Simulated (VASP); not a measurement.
# CaMg (P-6m2) in VASP: a series of runs, part 2 of 2

VASP 6.6.1.

## (3) Single point, r2SCAN

This run uses another cell than the first one, of 34.91 Å³/atom.

The input, POSCAR:

```
CaMg
1.0
    3.7597193018      0.0000000000      0.0000000000
   -1.8798601607      3.2560122145      0.0000000000
    0.0000000000      0.0000000000     17.1108507766
Ca Mg
3 3
Direct
    0.0000000000      0.0000000000      0.0000000000
    0.6666666667      0.3333333333      0.8057740000
    0.6666666667      0.3333333333      0.1942260000
    0.0000000000      0.0000000000      0.6423770000
    0.6666666667      0.3333333333      0.5000000000
    0.0000000000      0.0000000000      0.3576230000
```

The input, INCAR.step1:

```
PREC     = Accurate       # precision mode
ENCUT    = 520            # plane-wave cutoff, eV
ISMEAR   = -1             # smearing method
SIGMA    = 0.1            # smearing width, eV
LREAL    = False          # projectors in reciprocal space
LASPH    = True           # aspherical terms in the spheres
NELM     = 80             # most SCF steps
NBANDS   = 27             # bands
GGA      = PE             # functional
ALGO     = Normal         # electronic algorithm
EDIFF    = 1E-4           # SCF threshold, eV
LWAVE    = True           # write WAVECAR
LCHARG   = False          # write CHGCAR
```

The input, INCAR.step2:

```
PREC     = Accurate       # precision mode
ENCUT    = 520            # plane-wave cutoff, eV
EDIFF    = 1E-6           # SCF threshold, eV
ISMEAR   = -1             # smearing method
SIGMA    = 0.1            # smearing width, eV
LREAL    = False          # projectors in reciprocal space
LASPH    = True           # aspherical terms in the spheres
NELM     = 80             # most SCF steps
ALGO     = Normal         # electronic algorithm
ISIF     = 2              # what is computed and relaxed
LWAVE    = False          # write WAVECAR
LCHARG   = True           # write CHGCAR
METAGGA  = R2SCAN         # meta-GGA
LMIXTAU  = True         
LELF     = True           # ELF
LVHAR    = True         
NBANDS   = 27             # bands
ISTART   = 1
```

The input, KPOINTS:

```
Automatic mesh
0
Gamma
  7 7 2
```

Potentials or basis: VASP PAW PBE potentials, release 64 (Ca_sv, Mg).

Run with:

```
$ cat potpaw_PBE.64/Ca_sv/POTCAR potpaw_PBE.64/Mg/POTCAR > POTCAR
$ cp INCAR.step1 INCAR
$ mpirun -np 1 vasp_std > vasp.out
$ cp INCAR.step2 INCAR
$ mpirun -np 1 vasp_std > vasp.out
```

OUTCAR:

```text
PREC = Accurate
   ENCUT = 520
   EDIFF = 1E-6
   ISMEAR = -1
   LREAL = False
   LASPH = True
   NELM = 80
   ISIF = 2
   METAGGA = R2SCAN
   ISTART = 1

 ion  position               nearest neighbor table
   1  0.000  0.000  0.000-
   2  0.667  0.333  0.806-
   3  0.667  0.333  0.194-
   4  0.000  0.000  0.642-   5 3.26   5 3.26   5 3.26
   5  0.667  0.333  0.500-   4 3.26   6 3.26   4 3.26   6 3.26   4 3.26   6 3.26
   6  0.000  0.000  0.358-   5 3.26   5 3.26   5 3.26

  LATTYP: Found a hexagonal cell.
[... 674 lines left out ...]
  -------------------------------------------------------------------------------------
  Total       -1.3933465     -1.3933463     -1.6765448      0.0000002      0.0000000      0.0000000
  in kB      -10.6575322    -10.6575308    -12.8236807      0.0000017      0.0000000      0.0000000
  external PRESSURE =     -11.3795812 kB  Pullay stress =       0.0000000 kB

 VOLUME and BASIS-vectors are now :
 -----------------------------------------------------------------------------
  energy-cutoff  :      520.00
  volume of cell :      209.47
      direct lattice vectors                 reciprocal lattice vectors
     3.759719302  0.000000000  0.000000000     0.265977303  0.153562119  0.000000000
    -1.879860161  3.256012215  0.000000000     0.000000000  0.307124155  0.000000000
     0.000000000  0.000000000 17.110850777     0.000000000  0.000000000  0.058442448

 POSITION                                       TOTAL-FORCE (eV/Angst)
 -----------------------------------------------------------------------------------
      0.00000      0.00000      0.00000        -0.000000      0.000000      0.000000
      1.87986      1.08534     13.78748        -0.000000      0.000000     -0.029142
      1.87986      1.08534      3.32337        -0.000000      0.000000      0.029142
      0.00000      0.00000     10.99162        -0.000000     -0.000000     -0.045228
      1.87986      1.08534      8.55543         0.000000     -0.000000      0.000000
      0.00000      0.00000      6.11923        -0.000000     -0.000000      0.045228
 -----------------------------------------------------------------------------------
    total drift:                                0.000003     -0.000002      0.000000

  FREE ENERGIE OF THE ION-ELECTRON SYSTEM (eV)
  ---------------------------------------------------
  free  energy   TOTEN  =       -32.8576158732 eV

  energy  without entropy=      -32.6854406420  energy(sigma->0) =      -32.77152826
```

OUTCAR.step1:

```text
PREC = Accurate
   ENCUT = 520
   ISMEAR = -1
   LREAL = False
   LASPH = True
   NELM = 80
[... 705 lines left out ...]
      0.00000      0.00000     10.99162        -0.000000      0.000000     -0.008149
      1.87986      1.08534      8.55543        -0.000000     -0.000000      0.000000
      0.00000      0.00000      6.11923        -0.000000      0.000000      0.008149
 -----------------------------------------------------------------------------------
    total drift:                               -0.000000      0.000000      0.000000

  FREE ENERGIE OF THE ION-ELECTRON SYSTEM (eV)
  ---------------------------------------------------
  free  energy   TOTEN  =        -9.8322809438 eV

  energy  without entropy=       -9.6394547112  energy(sigma->0) =       -9.73586783
```

Wall time 5 min (1 thread of Intel Xeon 6975P-C (Granite Rapids), shared host); peak memory 0.37 GiB.

What came out:

```
Free energy            : -32.8576 eV
Pressure               : -1.1 GPa
Largest force          : 0.045 eV/Å
Band gap on the k mesh : zero (bands 18 and 19 overlap by 0.68 eV)
```

Forces on the atoms (eV/Å):
```
Ca   0.000  0.000  0.000
Ca   0.000  0.000 -0.029
Ca   0.000  0.000  0.029
Mg   0.000  0.000 -0.045
Mg   0.000  0.000  0.000
Mg   0.000  0.000  0.045
```

Stress tensor (GPa, compression positive):
```
-1.07  0.00  0.00
 0.00 -1.07  0.00
 0.00  0.00 -1.28
```

Levels at points of the mesh, in eV from the Fermi level:
```csv
k point,band 16,band 17,band 18,band 19,band 20,band 21
"(0.00, 0.00, 0.00)",-2.90,-2.79,-0.65,-0.37,1.43,1.89
"(0.00, 0.00, 0.50)",-3.68,-1.82,-1.64,0.49,0.85,2.11
```

Caveat: the PAW data sets were made with another functional, which shifts forces and pressure a little.
